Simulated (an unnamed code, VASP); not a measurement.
# CdTe in two plane-wave programs, part 2 of 2

One calculation is typed for both programs; each brings its own data sets and cutoff. How far apart do they land?

VASP 6.6.1 and the unnamed code.

So far: Set-up; the unnamed code: single point, PBE.

The database entry behind the starting cell differs from later determinations by our own check (an axis about 1.1 % short against later determinations), so it need not match the best structure at ambient conditions.

**3. VASP: single point, PBE**

Level of this step: PBE; plane waves and PAW (Cd, Te) (VASP).

The same cell, functional, mesh and smearing now go to VASP, with its own data sets and cutoff.

Lines of VASP's logs that name or quote its potential files are left out.

INCAR

```
SYSTEM = CdTe
PREC = Normal
ENCUT = 400
EDIFF = 1E-06
NELM = 120
ISMEAR = 0
SIGMA = 0.05
LREAL = Auto
ALGO = Fast
GGA = PE
NBANDS = 82
LORBIT = 11
LWAVE = .FALSE.
LCHARG = .TRUE.
IDIPOL = 3
LDIPOL = .TRUE.
DIPOL = 0.5 0.5 0.463
LVHAR = .TRUE.
LVACPOTAV = .TRUE.
LELF = .TRUE.
NEDOS = 1500
```

POSCAR

```
CdTe
1.0
    9.0651089348      0.0000000000      0.0000000000
    0.0000000000      6.4100000000      0.0000000000
    0.0000000000      0.0000000000     23.9598544674
Cd Te
6 6
Direct
    0.2500000000      0.5000000000      0.3656115700
    0.7500000000      0.5000000000      0.3656115700
    0.5000000000      0.0642294201      0.4739756113
    0.0000000000      0.0642294201      0.4739756113
    0.7500000000      0.4808420897      0.5369413255
    0.2500000000      0.4808420897      0.5369413255
    0.5000000000      0.2500000000      0.3656115700
    0.0000000000      0.2500000000      0.3656115700
    0.7500000000      0.7966235603      0.4560023789
    0.2500000000      0.7966235603      0.4560023789
    0.0000000000      0.2744782853      0.5771124130
    0.5000000000      0.2744782853      0.5771124130
```

KPOINTS

```
Automatic mesh
0
Gamma
2 3 1
0 0 0
```

Potentials, in the order of the species: Cd and Te (PBE family, release 64).

Launch:

```console
> mpirun -np 4 vasp_std
```

Numbers of over 12 decimals in the logs are rounded to 6 here.

The log of the run:

```text
[banner, memory and clock lines left out]
running    4 mpi-ranks, on    1 nodes
 distrk:  each k-point on    4 cores,    1 groups
 distr:  one band on    1 cores,    4 groups

 POSCAR found type information on POSCAR CdTe
 POSCAR found :  2 types and      12 ions
 LDA part: xc-table for (Slater+PW92), standard interpolation
|                                                                             |
|           W    W    AA    RRRRR   N    N  II  N    N   GGGG   !!!           |
|           W    W   A  A   R    R  NN   N  II  NN   N  G    G  !!!           |
|           W    W  A    A  R    R  N N  N  II  N N  N  G       !!!           |
|           W WW W  AAAAAA  RRRRR   N  N N  II  N  N N  G  GGG   !            |
|           WW  WW  A    A  R   R   N   NN  II  N   NN  G    G                |
|           W    W  A    A  R    R  N    N  II  N    N   GGGG   !!!           |
|                                                                             |
|     The number of bands has been changed from the values supplied in        |
|     The orbitals not found in the WAVECAR file will be initialized with     |
|     random numbers, which is usually adequate. For correlated               |
|     calculations, however, you should redo the groundstate calculation.     |
|     I found NBANDS = 82. Now, NBANDS = 84.                                  |
|                                                                             |

 POSCAR, INCAR and KPOINTS ok, starting setup
 FFT: planning ... GRIDC
 FFT: planning ... GRID_SOFT
 FFT: planning ... GRID
 WAVECAR not read
 entering main loop
       N       E                     dE             d eps       ncg     rms          rms(c)
DAV:   1     0.740955254488E+03    0.74096E+03   -0.31436E+04   672   0.766E+02
DAV:   2     0.380071963563E+02   -0.70295E+03   -0.66891E+03   856   0.205E+02
DAV:   3    -0.269984895052E+02   -0.65006E+02   -0.64450E+02   784   0.681E+01
DAV:   4    -0.286745113028E+02   -0.16760E+01   -0.16740E+01   816   0.107E+01
DAV:   5    -0.287139804079E+02   -0.39469E-01   -0.39464E-01   912   0.170E+00    0.129E+01
RMM:   6    -0.267899247732E+02    0.19241E+01   -0.32014E+00   705   0.493E+00    0.100E+01
RMM:   7    -0.266174690271E+02    0.17246E+00   -0.13121E+00   767   0.240E+00    0.256E+00
RMM:   8    -0.265971273005E+02    0.20342E-01   -0.67749E-02   808   0.863E-01    0.932E-01
RMM:   9    -0.265954178225E+02    0.17095E-02   -0.26901E-02   802   0.376E-01    0.334E-01
RMM:  10    -0.265959586361E+02   -0.54081E-03   -0.27883E-03   851   0.180E-01    0.108E-01
RMM:  11    -0.265965651810E+02   -0.60654E-03   -0.82131E-04   840   0.825E-02    0.550E-02
RMM:  12    -0.265967669026E+02   -0.20172E-03   -0.20441E-04   868   0.461E-02    0.512E-02
RMM:  13    -0.265968409377E+02   -0.74035E-04   -0.34790E-05   892   0.160E-02    0.523E-02
RMM:  14    -0.265970688444E+02   -0.22791E-03   -0.33636E-05   848   0.133E-02    0.237E-02
RMM:  15    -0.265971461474E+02   -0.77303E-04   -0.13436E-05   834   0.937E-03    0.178E-02
RMM:  16    -0.265972005652E+02   -0.54418E-04   -0.38767E-06   716   0.400E-03    0.143E-02
RMM:  17    -0.265973162845E+02   -0.11572E-03   -0.15087E-05   772   0.509E-03    0.183E-02
RMM:  18    -0.265973147554E+02    0.15290E-05   -0.12672E-06   652   0.194E-03    0.804E-03
RMM:  19    -0.265973322989E+02   -0.17543E-04   -0.21265E-06   719   0.241E-03    0.696E-03
RMM:  20    -0.265973486070E+02   -0.16308E-04   -0.70067E-07   701   0.158E-03    0.314E-03
RMM:  21    -0.265973545846E+02   -0.59775E-05   -0.19252E-07   522   0.788E-04    0.326E-03
RMM:  22    -0.265973595512E+02   -0.49666E-05   -0.19118E-07   618   0.955E-04    0.742E-04
RMM:  23    -0.265973604571E+02   -0.90587E-06   -0.80612E-09   397   0.422E-04
|                                                                             |
|           W    W    AA    RRRRR   N    N  II  N    N   GGGG   !!!           |
|           W    W   A  A   R    R  NN   N  II  NN   N  G    G  !!!           |
|           W    W  A    A  R    R  N N  N  II  N N  N  G       !!!           |
|           W WW W  AAAAAA  RRRRR   N  N N  II  N  N N  G  GGG   !            |
|           WW  WW  A    A  R   R   N   NN  II  N   NN  G    G                |
|           W    W  A    A  R    R  N    N  II  N    N   GGGG   !!!           |
|                                                                             |
|     Did not find any points to average over, which means that no vacuum     |
|     field-free region was found. Please increase the size of  your cell     |
|     in the dimension of the dipole correction to obtain accurate            |
|     workfunction values.                                                    |
|                                                                             |

   1 F= -.26597360E+02 E0= -.26597360E+02  d E =-.284232E-11
```

Parts of OUTCAR (step 3):

```text
ion  position               nearest neighbor table
   1  0.250  0.500  0.366-   7 2.78   8 2.78  10 2.88
   2  0.750  0.500  0.366-   7 2.78   8 2.78   9 2.88
   3  0.500  0.064  0.474-  12 2.81   7 2.86  10 2.87   9 2.87
   4  0.000  0.064  0.474-  11 2.81   8 2.86  10 2.87   9 2.87
   5  0.750  0.481  0.537-  11 2.80  12 2.80   9 2.80
   6  0.250  0.481  0.537-  11 2.80  12 2.80  10 2.80
   7  0.500  0.250  0.366-   1 2.78   2 2.78   3 2.86
   8  0.000  0.250  0.366-   1 2.78   2 2.78   4 2.86
   9  0.750  0.797  0.456-   5 2.80   4 2.87   3 2.87   2 2.88
  10  0.250  0.797  0.456-   6 2.80   4 2.87   3 2.87   1 2.88
  11  0.000  0.274  0.577-   5 2.80   6 2.80   4 2.81
  12  0.500  0.274  0.577-   5 2.80   6 2.80   3 2.81

  LATTYP: Found a simple orthorhombic cell.
 ALAT       =     6.4100000000
 B/A-ratio  =     1.4142135624
 C/A-ratio  =     3.7378868124

 Subroutine GETGRP returns: Found  2 space group operations
 (whereof  2 operations were pure point group operations)

The static configuration has the point symmetry C_1h.

 Found      4 irreducible k-points:

   k-points           NKPTS =      4   k-points in BZ     NKDIM =      4   number of bands    NBANDS=     84

   dimension x,y,z NGX =    48 NGY =   32 NGZ =  120
   dimension x,y,z NGXF=    96 NGYF=   64 NGZF=  240

   ENCUT  =  400.0 eV  29.40 Ry    5.42 a.u.  14.78 10.45 39.07*2*pi/ulx,y,z

   NELECT =     108.0000    total number of electrons

 k-points in reciprocal lattice and weights: Automatic mesh
   0.00000000  0.00000000  0.00000000       0.167
   0.50000000  0.00000000  0.00000000       0.167
   0.00000000  0.33333333  0.00000000       0.333
   0.50000000  0.33333333  0.00000000       0.333

 dipolmoment           0.000000      0.000000      0.124392 electrons x Angstroem

 average (electrostatic) potential at core
       1 -44.3634       2 -44.3634       3 -44.1441       4 -44.1441       5 -44.2734
       6 -44.2734       7 -96.2250       8 -96.2250       9 -96.5431      10 -96.5431
      11 -96.2960      12 -96.2960

 E-fermi :  -2.5533

 k-point     1 :       0.0000    0.0000    0.0000
  band No.  band energies     occupation
    ...
     50      -3.6519      2.00000
     51      -3.4701      2.00000
     52      -3.4654      2.00000
     53      -3.3739      2.00000
     54      -2.7836      2.00000
     55      -1.6642      0.00000
     56      -1.0655      0.00000
     57      -0.5102      0.00000
     58      -0.4093      0.00000
     59      -0.0364      0.00000
    ...

 k-point     2 :       0.5000    0.0000    0.0000
  band No.  band energies     occupation
    ...
     50      -4.0603      2.00000
     51      -3.5927      2.00000
     52      -3.5927      2.00000
     53      -3.4639      2.00000
     54      -3.4639      2.00000
     55      -0.9987      0.00000
     56      -0.9987      0.00000
     57      -0.1794      0.00000
     58      -0.1794      0.00000
     59       0.1865      0.00000
    ...

 k-point     3 :       0.0000    0.3333    0.0000
  band No.  band energies     occupation
    ...
     50      -3.5957      2.00000
     51      -3.4563      2.00000
     52      -3.3699      2.00000
     53      -3.3537      2.00000
     54      -3.1672      2.00000
     55      -1.3053      0.00000
     56      -1.1205      0.00000
     57      -0.5486      0.00000
     58      -0.3024      0.00000
     59      -0.0117      0.00000
    ...

  Total        2.7247157     -0.2681456     -0.6588077      0.0000000      0.2688819      0.0000000
  in kB        3.1355703     -0.3085788     -0.7581480      0.0000000      0.3094261      0.0000000
  external PRESSURE =       0.6896145 kB  Pullay stress =       0.0000000 kB

  energy-cutoff  :      400.00
  volume of cell :     1392.24
      direct lattice vectors                 reciprocal lattice vectors
     9.065108935  0.000000000  0.000000000     0.110313070  0.000000000  0.000000000
     0.000000000  6.410000000  0.000000000     0.000000000  0.156006240  0.000000000
     0.000000000  0.000000000 23.959854467     0.000000000  0.000000000  0.041736481

 POSITION                                       TOTAL-FORCE (eV/Angst)
 -----------------------------------------------------------------------------------
      2.26628      3.20500      8.76000        -0.000000     -0.145050      0.542494
      6.79883      3.20500      8.76000         0.000000     -0.145050      0.542494
      4.53255      0.41171     11.35639         0.000000      0.003716      0.023446
      0.00000      0.41171     11.35639         0.000000      0.003716      0.023446
      6.79883      3.08220     12.86504         0.000000      0.018709      0.008619
      2.26628      3.08220     12.86504         0.000000      0.018709      0.008619
      4.53255      1.60250      8.76000         0.000000      0.118862     -0.585991
      0.00000      1.60250      8.76000         0.000000      0.118862     -0.585991
      6.79883      5.10636     10.92575         0.000000      0.005403      0.004631
      2.26628      5.10636     10.92575         0.000000      0.005403      0.004631
      0.00000      1.75941     13.82753         0.000000     -0.001640      0.006800
      4.53255      1.75941     13.82753        -0.000000     -0.001640      0.006800
 -----------------------------------------------------------------------------------
    total drift:                                0.000000      0.006034     -0.070444

  FREE ENERGIE OF THE ION-ELECTRON SYSTEM (eV)
  ---------------------------------------------------
  free  energy   TOTEN  =       -26.5973604571 eV

  energy  without entropy=      -26.5973604571  energy(sigma->0) =      -26.59736046

 vacuum level on the upper side and lower side of the slab         2.338         1.950

 total charge
# of ion       s       p       d       tot
------------------------------------------
    1        0.500   0.245   9.530  10.276
    2        0.500   0.245   9.530  10.276
    3        0.467   0.295   9.526  10.288
    4        0.467   0.295   9.526  10.288
    5        0.502   0.260   9.524  10.286
    6        0.502   0.260   9.524  10.286
    7        1.367   2.012   0.017   3.396
    8        1.367   2.012   0.017   3.396
    9        1.356   2.030   0.019   3.405
   10        1.356   2.030   0.019   3.405
   11        1.372   1.997   0.018   3.387
   12        1.372   1.997   0.018   3.387
--------------------------------------------------
tot         11.130  13.677  57.267  82.075

[... 1 further part left out ...]
```

**4. Comparison**

Known differences besides the PAW data sets themselves: the data sets hold 216 valence electrons in the unnamed code (default PAW (the set named soft_2) files) and 108 in VASP; the cutoff is 420 eV in the unnamed code and 400 eV in VASP (PREC = Normal, projectors in real space); VASP leaves aspherical gradient terms in its spheres out (LASPH is not set), the unnamed code keeps them. Total energies have different zeros and are not compared.

The two programs side by side:

```csv
quantity,unnamed code,VASP,difference
gap on the k mesh (eV),1.130,1.119,+0.011
```

Forces on 10 of the 12 atoms, picked by the larger force of the two programs (eV/Å; atoms numbered as in POSCAR):

```csv
atom,"unnamed code x, y, z","VASP x, y, z"
Cd1,"0.000, -0.158, 0.571","0.000, -0.145, 0.542"
Cd2,"0.000, -0.158, 0.571","0.000, -0.145, 0.542"
Cd3,"0.000, -0.009, 0.033","0.000, 0.004, 0.023"
Cd4,"0.000, -0.009, 0.033","0.000, 0.004, 0.023"
Cd5,"0.000, 0.016, 0.015","0.000, 0.019, 0.009"
Cd6,"0.000, 0.016, 0.015","0.000, 0.019, 0.009"
Te7,"0.000, 0.133, -0.584","0.000, 0.119, -0.586"
Te8,"0.000, 0.133, -0.584","0.000, 0.119, -0.586"
Te11,"0.000, 0.020, -0.044","0.000, -0.002, 0.007"
Te12,"0.000, 0.020, -0.044","0.000, -0.002, 0.007"
```

The forces differ by 16 meV/Å r.m.s., which is 8.2 % of the r.m.s. force of 0.19 eV/Å (both taken over all components).

**5. What moves the difference**

The difference is large enough to ask for its cause, so further runs change the set-up of one program at a time, as the table lists.

```csv
run,r.m.s. force difference (meV/Å)
as above,16
The unnamed code's larger PAW set (cutoff 620 eV),15
```

The further unnamed-code run took 56 s on 4 threads of Arm Neoverse V2, shared host.

**6. Summary of results**

```json
{
  "r.m.s. force difference (single point, PBE)": "16 meV/Å"
}
```

What this shows: The r.m.s. force difference is 16 meV/Å (single point, PBE), beyond the 12 meV/Å picked in this series as the mark of a large difference. For single point, PBE: no further run halves the r.m.s. force difference; only the unnamed code's side was varied. 1 further run on this material is not shown. How closely two codes agree says nothing of how well the functional describes the real material.

[Lines on the potential files, build, host, timing and source positions are cut from VASP's logs without a mark.]

[Logs are printed without paths, hosts, clocks, repeated set-up lines and the standing remarks that a program may print on its own settings, such as how far it seeks lower states.]

[Hosts, paths, dates, database ids (printed as entryN), source tags and the programs' standing remarks are cut or masked in the printed files.]
